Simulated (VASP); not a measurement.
# CuPd: convergence, energy along a vibration (SMASS = -2)

CuPd, atoms displaced along the mode, 2 atoms in the cell. PBEsol, energy along a line of displacements; PAW potentials Pd, Cu (PBE set). VASP 6.6.1.

Wanted: harmonic frequency within 1 %.

Mode: optical mode at Gamma along x.

POSCAR:
```
CuPd
1.0
    2.9880000000      0.0000000000      0.0000000000
    0.0000000000      2.9880000000      0.0000000000
    0.0000000000      0.0000000000      2.9880000000
Pd Cu
1 1
Direct
    0.4899899659      0.5000000000      0.5000000000
    0.0167637276      0.0000000000      0.0000000000

    0.0074774955   0.0000000000   0.0000000000
   -0.0125225045   0.0000000000   0.0000000000
```

The series start from k mesh: 7 × 7 × 7; Cutoff (eV): 390; Step along the mode (Å): 0.02; Electronic threshold (eV): 1e-7; Smearing width (eV): 0.15; Precision and projection: Accurate, reciprocal space. Each series keeps the choices made before it, and each single choice may use up half of a tolerance.

## k mesh

| k mesh | Harmonic frequency (THz) |
|---|---|
| 3 × 3 × 3 | 6.736 |
| 4 × 4 × 4 | 6.4 |
| 5 × 5 × 5 | 6.176 |
| 7 × 7 × 7 | 6.336 |
| 8 × 8 × 8 | 6.385 |
| 10 × 10 × 10 | 6.205 |
| 13 × 13 × 13 (reference) | 6.25 |

Chosen: 13 × 13 × 13; the next looser run is off by more than half of the tolerance, so convergence isn't shown beyond this value.

## Cutoff (eV)

| Cutoff (eV) | Harmonic frequency (THz) |
|---|---|
| 210 | 5.441 |
| 260 | 6.22 |
| 300 | 6.285 |
| 340 | 6.293 |
| 390 | 6.25 |
| 450 (reference) | 6.288 |

Chosen: 450; the next looser run is off by more than half of the tolerance, so convergence isn't shown beyond this value.

## Electronic threshold (eV)

| Electronic threshold (eV) | Harmonic frequency (THz) |
|---|---|
| 0.001 | 6.282 |
| 0.0001 | 6.292 |
| 1e-5 | 6.288 |
| 1e-6 | 6.288 |
| 1e-7 | 6.288 |
| 1e-8 (reference) | 6.288 |

Chosen: 0.001, the loosest value from which every tighter one stays within half of the tolerance.

## All choices together

| Input | Harmonic frequency (THz) |
|---|---|
| defaults on a coarse mesh (naive) | 6.381 |
| chosen settings | 6.282 |
| reference settings throughout | 6.306 |

The chosen settings stay within the tolerance of the reference run, but the reference itself isn't shown to be converged in: k mesh, Cutoff (eV), Smearing width (eV).

## The input

INCAR:
```
GGA = PS ; PREC = Accurate
ENCUT = 450 ; EDIFF = 0.001
ALGO = Normal ; LREAL = F
LASPH = T ; ISMEAR = 1
SIGMA = 0.15 ; ISYM = 0
LWAVE = F ; LCHARG = F
IBRION = 0 ; SMASS = -2
POTIM = 1 ; NSW = 9
NELMIN = 4 ; KPAR = 2
```

KPOINTS:
```
Automatic mesh
0
Gamma
  13 13 13
  0 0 0
```

Commands:
```
cat potpaw_PBE.64/Pd/POTCAR potpaw_PBE.64/Cu/POTCAR > POTCAR
mpirun -np 2 vasp_std > vasp.out
```

Limits: NELMIN = 4 forces that many electronic steps, so a loose EDIFF looks better here than it is.

The chosen input took VASP 6.6.1 342 s on 2 cores (AMD EPYC 7R13 (Zen 3)), a shared host.

## An input that fails: POTIM multiplies the typed steps tenfold

It runs to its end, but against the unchanged starting input it is off by 492 % in the harmonic frequency.

Changes against the starting input:
```
- POTIM = 1
+ POTIM = 10
```
